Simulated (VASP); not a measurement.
# K2NaRhF6 (Fm-3m) in VASP: single point with r2SCAN

Aim: the single point of K2NaRhF6 with r2SCAN.

Everything below comes from runs of VASP 6.6.1. Logs are shortened: lines on timing, memory, paths and dates and some standing lists are left out, and cuts for length are marked.

### Step 1. The cell of the first run

It takes space group Fm-3m (No. 225, cubic). Conventional cell: a = 8.378 Å, b = 8.378 Å, c = 8.378 Å, α = 90.00°, β = 90.00°, γ = 90.00°. K (site symmetry -43m) has 12 F at 2.96 Å and 4 Rh at 3.63 Å and 4 Na at 3.63 Å within 3.9 Å. Within 2.6 Å of F (site symmetry 4mm) lie 1 Rh at 1.99 Å and 1 Na at 2.20 Å. Rh (site symmetry m-3m) has 6 F at 1.99 Å within 2.6 Å. Na (site symmetry m-3m) has 6 F at 2.20 Å within 2.9 Å.

### Step 2. Single point, r2SCAN

Input file POSCAR:

```
K2NaRhF6
1.0
    0.0000000000      4.1891860000      4.1891860000
    4.1891860000      0.0000000000      4.1891860000
    4.1891860000      4.1891860000      0.0000000000
K F Rh Na
2 6 1 1
Direct
    0.2500000000      0.2500000000      0.2500000000
    0.7500000000      0.7500000000      0.7500000000
    0.7620000000      0.2380000000      0.2380000000
    0.2380000000      0.7620000000      0.2380000000
    0.2380000000      0.7620000000      0.7620000000
    0.7620000000      0.2380000000      0.7620000000
    0.2380000000      0.2380000000      0.7620000000
    0.7620000000      0.7620000000      0.2380000000
    0.0000000000      0.0000000000      0.0000000000
    0.5000000000      0.5000000000      0.5000000000
```

Input file INCAR.step1:

```
SYSTEM = K2NaRhF6
ALGO     = Normal         ! electronic algorithm
EDIFF    = 1E-4           ! SCF threshold, eV
ENCUT    = 520            ! plane-wave cutoff, eV
GGA      = PE             ! functional
ISMEAR   = -1             ! smearing method
LASPH    = .True.         ! aspherical terms in the spheres
LCHARG   = .False.        ! write CHGCAR
LREAL    = .False.        ! projectors in reciprocal space
LWAVE    = .True.         ! write WAVECAR
NBANDS   = 52             ! bands
NELM     = 80             ! most SCF steps
PREC     = Accurate       ! precision mode
SIGMA    = 0.1            ! smearing width, eV
```

Input file INCAR.step2:

```
SYSTEM = K2NaRhF6
ALGO     = Normal         ! electronic algorithm
EDIFF    = 1E-6           ! SCF threshold, eV
ENCUT    = 520            ! plane-wave cutoff, eV
ISIF     = 2              ! what is computed and relaxed
ISMEAR   = -1             ! smearing method
ISTART   = 1            
LASPH    = .True.         ! aspherical terms in the spheres
LCHARG   = .False.        ! write CHGCAR
LMIXTAU  = .True.       
LREAL    = .False.        ! projectors in reciprocal space
LWAVE    = .False.        ! write WAVECAR
METAGGA  = R2SCAN         ! meta-GGA
NBANDS   = 52             ! bands
NELM     = 80             ! most SCF steps
PREC     = Accurate       ! precision mode
SIGMA    = 0.1            ! smearing width, eV
```

Input file KPOINTS:

```
k-points
0
Gamma
  5 5 5
  0 0 0
```

Potentials or basis: VASP PAW PBE potentials, release 64 (K_sv, F, Rh_pv, Na_pv).

Command:

```
$ cat potpaw_PBE.64/K_sv/POTCAR potpaw_PBE.64/F/POTCAR potpaw_PBE.64/Rh_pv/POTCAR potpaw_PBE.64/Na_pv/POTCAR > POTCAR
$ cp INCAR.step1 INCAR
$ mpirun -np 1 vasp_std > vasp.out
$ cp INCAR.step2 INCAR
$ mpirun -np 1 vasp_std > vasp.out
```

OUTCAR:

```text
SYSTEM = K2NaRhF6
   EDIFF = 1E-6
   ENCUT = 520
   ISIF = 2
   ISMEAR = -1
   ISTART = 1
   LASPH = .True.
   LREAL = .False.
   METAGGA = R2SCAN
   NELM = 80
   PREC = Accurate

 ion  position               nearest neighbor table
   1  0.250  0.250  0.250-
   2  0.750  0.750  0.750-
   3  0.762  0.238  0.238-   9 1.99  10 2.20
   4  0.238  0.762  0.238-   9 1.99  10 2.20
   5  0.238  0.762  0.762-   9 1.99  10 2.20
   6  0.762  0.238  0.762-   9 1.99  10 2.20
   7  0.238  0.238  0.762-   9 1.99  10 2.20
   8  0.762  0.762  0.238-   9 1.99  10 2.20
   9  0.000  0.000  0.000-   3 1.99   4 1.99   5 1.99   6 1.99   7 1.99   8 1.99
  10  0.500  0.500  0.500-   3 2.20   4 2.20   5 2.20   6 2.20   7 2.20   8 2.20

  LATTYP: Found a face centered cubic cell.
 ALAT       =     8.3783720000

  Lattice vectors:

 A1 = (   0.0000000000,   4.1891860000,   4.1891860000)
 A2 = (   4.1891860000,   0.0000000000,   4.1891860000)
 A3 = (   4.1891860000,   4.1891860000,   0.0000000000)

Analysis of symmetry for initial positions (statically):
=====================================================================
 Subroutine PRICEL returns:
 Original cell was already a primitive cell.

 Routine SETGRP: Setting up the symmetry group for a
 face centered cubic supercell.

 Subroutine GETGRP returns: Found 48 space group operations
 (whereof 48 operations were pure point group operations)
 out of a pool of 48 trial point group operations.

The static configuration has the point symmetry O_h .

Analysis of symmetry for dynamics (positions and initial velocities):
=====================================================================
 Subroutine PRICEL returns:
 Original cell was already a primitive cell.

 Routine SETGRP: Setting up the symmetry group for a
 face centered cubic supercell.

 Subroutine GETGRP returns: Found 48 space group operations
 (whereof 48 operations were pure point group operations)
 out of a pool of 48 trial point group operations.

The dynamic configuration has the point symmetry O_h .

 Subroutine INISYM returns: Found 48 space group operations
 (whereof 48 operations are pure point group operations),
 and found     1 'primitive' translations

----------------------------------------------------------------------------------------

                                     Primitive cell

  volume of cell :     147.0344

  direct lattice vectors                    reciprocal lattice vectors
     0.000000000  4.189186000  4.189186000    -0.119354930  0.119354930  0.119354930
     4.189186000  0.000000000  4.189186000     0.119354930 -0.119354930  0.119354930
     4.189186000  4.189186000  0.000000000     0.119354930  0.119354930 -0.119354930

  length of vectors
     5.924403657  5.924403657  5.924403657     0.206728802  0.206728802  0.206728802

  position of ions in fractional coordinates (direct lattice)
     0.250000000  0.250000000  0.250000000
     0.750000000  0.750000000  0.750000000
     0.762000000  0.238000000  0.238000000
     0.238000000  0.762000000  0.238000000
     0.238000000  0.762000000  0.762000000
     0.762000000  0.238000000  0.762000000
     0.238000000  0.238000000  0.762000000
     0.762000000  0.762000000  0.238000000
     0.000000000  0.000000000  0.000000000
     0.500000000  0.500000000  0.500000000

  ion indices of the primitive-cell ions
   primitive index   ion index
                 1           1
                 2           2
                 3           3
                 4           4
                 5           5
                 6           6
                 7           7
                 8           8
                 9           9
                10          10

----------------------------------------------------------------------------------------

 KPOINTS: k-points

Automatic generation of k-mesh.
 Grid dimensions read from file:
 generate k-points for:    5    5    5

 Generating k-lattice:

  Cartesian coordinates                     Fractional coordinates (reciprocal lattice)
    -0.023870986  0.023870986  0.023870986     0.200000000  0.000000000  0.000000000
     0.023870986 -0.023870986  0.023870986     0.000000000  0.200000000  0.000000000
     0.023870986  0.023870986 -0.023870986     0.000000000  0.000000000  0.200000000

  Length of vectors
     0.041345760  0.041345760  0.041345760

  Shift w.r.t. Gamma in fractional coordinates (k-lattice)
     0.000000000  0.000000000  0.000000000

 Subroutine IBZKPT returns following result:
 ===========================================

 Found     10 irreducible k-points:

 Following reciprocal coordinates:
            Coordinates               Weight
  0.000000  0.000000  0.000000      1.000000
  0.200000  0.000000  0.000000      8.000000
  0.400000  0.000000  0.000000      8.000000
  0.200000  0.200000  0.000000      6.000000
  0.400000  0.200000  0.000000     24.000000
 -0.400000  0.200000  0.000000     24.000000
 -0.200000  0.200000  0.000000     12.000000
  0.400000  0.400000  0.000000      6.000000
 -0.400000  0.400000  0.000000     12.000000
 -0.400000  0.400000  0.200000     24.000000
   k-points           NKPTS =     10   k-points in BZ     NKDIM =     10   number of bands    NBANDS=     52
   number of dos      NEDOS =    301   number of ions     NIONS =     10
   total plane-waves  NPLWV = 110592
   dimension x,y,z NGX =    48 NGY =   48 NGZ =   48
   dimension x,y,z NGXF=    96 NGYF=   96 NGZF=   96
   ions per type =               2   6   1   1
   NGX,Y,Z   is equivalent  to a cutoff of  13.47, 13.47, 13.47 a.u.
   NGXF,Y,Z  is equivalent  to a cutoff of  26.94, 26.94, 26.94 a.u.
 SYSTEM =  K2NaRhF6
   PREC   = accura    normal or accurate (medium, high low for compatibility)
   ISTART =      1    job   : 0-new  1-cont  2-samecut
   ICHARG =      0    charge: 1-file 2-atom 10-const
   ISPIN  =      1    spin polarized calculation?
   LNONCOLLINEAR =      F non collinear calculations
   LSORBIT =      F    spin-orbit coupling
   LASPH  =      T    aspherical Exc in radial PAW
   ENCUT  =  520.0 eV  38.22 Ry    6.18 a.u.  11.02 11.02 11.02*2*pi/ulx,y,z
   NELM   =     80;   NELMIN=  2; NELMDL=  0     # of ELM steps
   EDIFF  = 0.1E-05   stopping-criterion for ELM
   LREAL  =      F    real-space projection
   EDIFFG = 0.1E-04   stopping-criterion for IOM
   NSW    =      0    number of steps for IOM
   IBRION =     -1    ionic relax: 0-MD 1-quasi-New 2-CG
   NFREE  =      0    steps in history (QN), initial steepest desc. (CG)
   ISIF   =      2    stress and relaxation
   ISYM   =      2    0-nonsym 1-usesym 2-fastsym
   POTIM  = 0.5000    time-step for ionic-motion
   TEBEG  =    0.0;   TEEND  =   0.0 temperature during run
   PSTRESS=    0.0 pullay stress
   NELECT =      82.0000    total number of electrons
   NUPDOWN=      -1.0000    fix difference up-down
   EMIN   =  10.00;   EMAX   =-10.00  energy-range for DOS
   EFERMI =   0.00;   METHOD = LEGACY
   ISMEAR =    -1;   SIGMA  =   0.10  broadening in eV -4-tet -1-fermi 0-gaus
   EFERMI_NEDOS =   21; number of points for ismear=-14 and -15
   IALGO  =     38    algorithm
   IMIX   =      4    mixing-type and parameters
     AMIX     =   0.40;   BMIX     =  1.00
     AMIX_MAG =   1.60;   BMIX_MAG =  1.00
  volume/ion in A,a.u.               =      14.70        99.22
  Fermi-wavevector in a.u.,A,eV,Ry     =   1.347534  2.546470 24.706119  1.815849
  Thomas-Fermi vector in A             =   2.475277
   LORBIT       =      0    0 simple, 1 ext, 2 COOP (PROOUT), +10 PAW based schemes
   METAGGA = R2SCAN    functional components
   LHFCALC =     F    Hartree Fock is set to
   AEXX    =    0.0000 exact exchange contribution
   IVDW    =     0    specifies the selected vdW correction
   LEPSILON=     F    determine dielectric tensor
   LRPA    =     F    only Hartree local field effects (RPA)
 non-spin polarized calculation
  energy-cutoff  :      520.00
  volume of cell :      147.03
 maximum number of plane-waves:      3988
 NGX is ok and might be reduce to    48
   NGX = 21   NGY = 21   NGZ = 21

 number of electron      82.0000038 magnetization

 Free energy of the ion-electron system (eV)
  ---------------------------------------------------
  ext. energy  EPLUGINS =         0.00000000
  ---------------------------------------------------
  free energy    TOTEN  =       -84.77383283 eV

  energy without entropy =      -84.77382362  energy(sigma->0) =      -84.77382822

 E-fermi :   1.5718     XC(G=0):  -9.8497

 val. band max:        0.2011301133   @ k =  -0.4000   0.4000   0.0000
 cond. band min:       2.8033787332   @ k =   0.4000   0.4000   0.0000
 fundamental gap:      2.6022486200
 Fermi energy:         1.5717699179

 k-point     1 :       0.0000    0.0000    0.0000
  band No.  band energies     occupation
      1     -47.3357      2.00000
      2     -47.3357      2.00000
      3     -47.3357      2.00000
      4     -29.3409      2.00000
      5     -29.3137      2.00000
      6     -23.6013      2.00000
[... 44 lines left out ...]
     51      10.7197      0.00000
     52      10.7197      0.00000

 k-point     2 :       0.2000    0.0000    0.0000
  band No.  band energies     occupation
      1     -47.3357      2.00000
      2     -47.3357      2.00000
      3     -47.3357      2.00000
      4     -29.3376      2.00000
      5     -29.3156      2.00000
      6     -23.6097      2.00000
[... 44 lines left out ...]
     51      10.7059      0.00000
     52      10.7060      0.00000
[... 383 lines left out ...]
     51      10.5611      0.00000
     52      10.7664      0.00000

 k-point    10 :      -0.4000    0.4000    0.2000
  band No.  band energies     occupation
      1     -47.3357      2.00000
      2     -47.3357      2.00000
      3     -47.3357      2.00000
      4     -29.3270      2.00000
      5     -29.3225      2.00000
      6     -23.5771      2.00000
[... 44 lines left out ...]
     51      10.5252      0.00000
     52      10.7367      0.00000

------------------------ aborting loop because EDIFF is reached ----------------------------------------

  FORCE on cell =-STRESS in cart. coord.  units (eV):
  Direction    XX          YY          ZZ          XY          YZ          ZX
  --------------------------------------------------------------------------------------
  -------------------------------------------------------------------------------------
  Total       -1.4144613     -1.4144613     -1.4144613      0.0000000     -0.0000000     -0.0000000
  in kB      -15.4128422    -15.4128422    -15.4128422      0.0000000     -0.0000000     -0.0000000
  external PRESSURE =     -15.4128422 kB  Pullay stress =       0.0000000 kB

 VOLUME and BASIS-vectors are now :
 -----------------------------------------------------------------------------
  energy-cutoff  :      520.00
  volume of cell :      147.03
      direct lattice vectors                 reciprocal lattice vectors
     0.000000000  4.189186000  4.189186000    -0.119354930  0.119354930  0.119354930
     4.189186000  0.000000000  4.189186000     0.119354930 -0.119354930  0.119354930
     4.189186000  4.189186000  0.000000000     0.119354930  0.119354930 -0.119354930

 POSITION                                       TOTAL-FORCE (eV/Angst)
 -----------------------------------------------------------------------------------
      2.09459      2.09459      2.09459         0.000000      0.000000      0.000000
      6.28378      6.28378      6.28378         0.000000     -0.000000     -0.000000
      1.99405      4.18919      4.18919        -0.180435     -0.000000     -0.000000
      4.18919      1.99405      4.18919         0.000000     -0.180435     -0.000000
      6.38432      4.18919      4.18919         0.180435     -0.000000     -0.000000
      4.18919      6.38432      4.18919         0.000000      0.180435     -0.000000
      4.18919      4.18919      1.99405         0.000000     -0.000000     -0.180435
      4.18919      4.18919      6.38432         0.000000     -0.000000      0.180435
      0.00000      0.00000      0.00000         0.000000     -0.000000     -0.000000
      4.18919      4.18919      4.18919         0.000000     -0.000000      0.000000
 -----------------------------------------------------------------------------------
    total drift:                                0.000000      0.000000      0.000000

  FREE ENERGIE OF THE ION-ELECTRON SYSTEM (eV)
  ---------------------------------------------------
  free  energy   TOTEN  =       -84.7738328291 eV

  energy  without entropy=      -84.7738236150  energy(sigma->0) =      -84.77382822
```

It took 5 min on 1 thread of AMD EPYC 7R13 (Zen 3), shared host; peak memory 0.37 GiB.

What came out:

| Quantity | Value |
| --- | --- |
| Free energy | -84.7738 eV |
| Pressure | -1.5 GPa |
| Largest force | 0.180 eV/Å |
| Band gap on the k mesh | 2.60 eV |

Forces in eV/Å, atoms in the order of the input:
```
K    0.000  0.000  0.000
K    0.000  0.000  0.000
F   -0.180  0.000  0.000
F    0.000 -0.180  0.000
F    0.180  0.000  0.000
F    0.000  0.180  0.000
F    0.000  0.000 -0.180
F    0.000  0.000  0.180
Rh   0.000  0.000  0.000
Na   0.000  0.000  0.000
```

Levels at points of the mesh, in eV from the valence-band top:
```
           k point  band 38  band 39  band 40  band 41  band 42  band 43  band 44  band 45
(0.00, 0.00, 0.00)    -2.82    -0.19    -0.19    -0.19     2.95     2.95     5.14     8.07
```

Caveat: the PAW data sets were made with another functional, which shifts forces and pressure a little; an odd mesh through Γ misses points on the zone boundary, where band edges can lie.
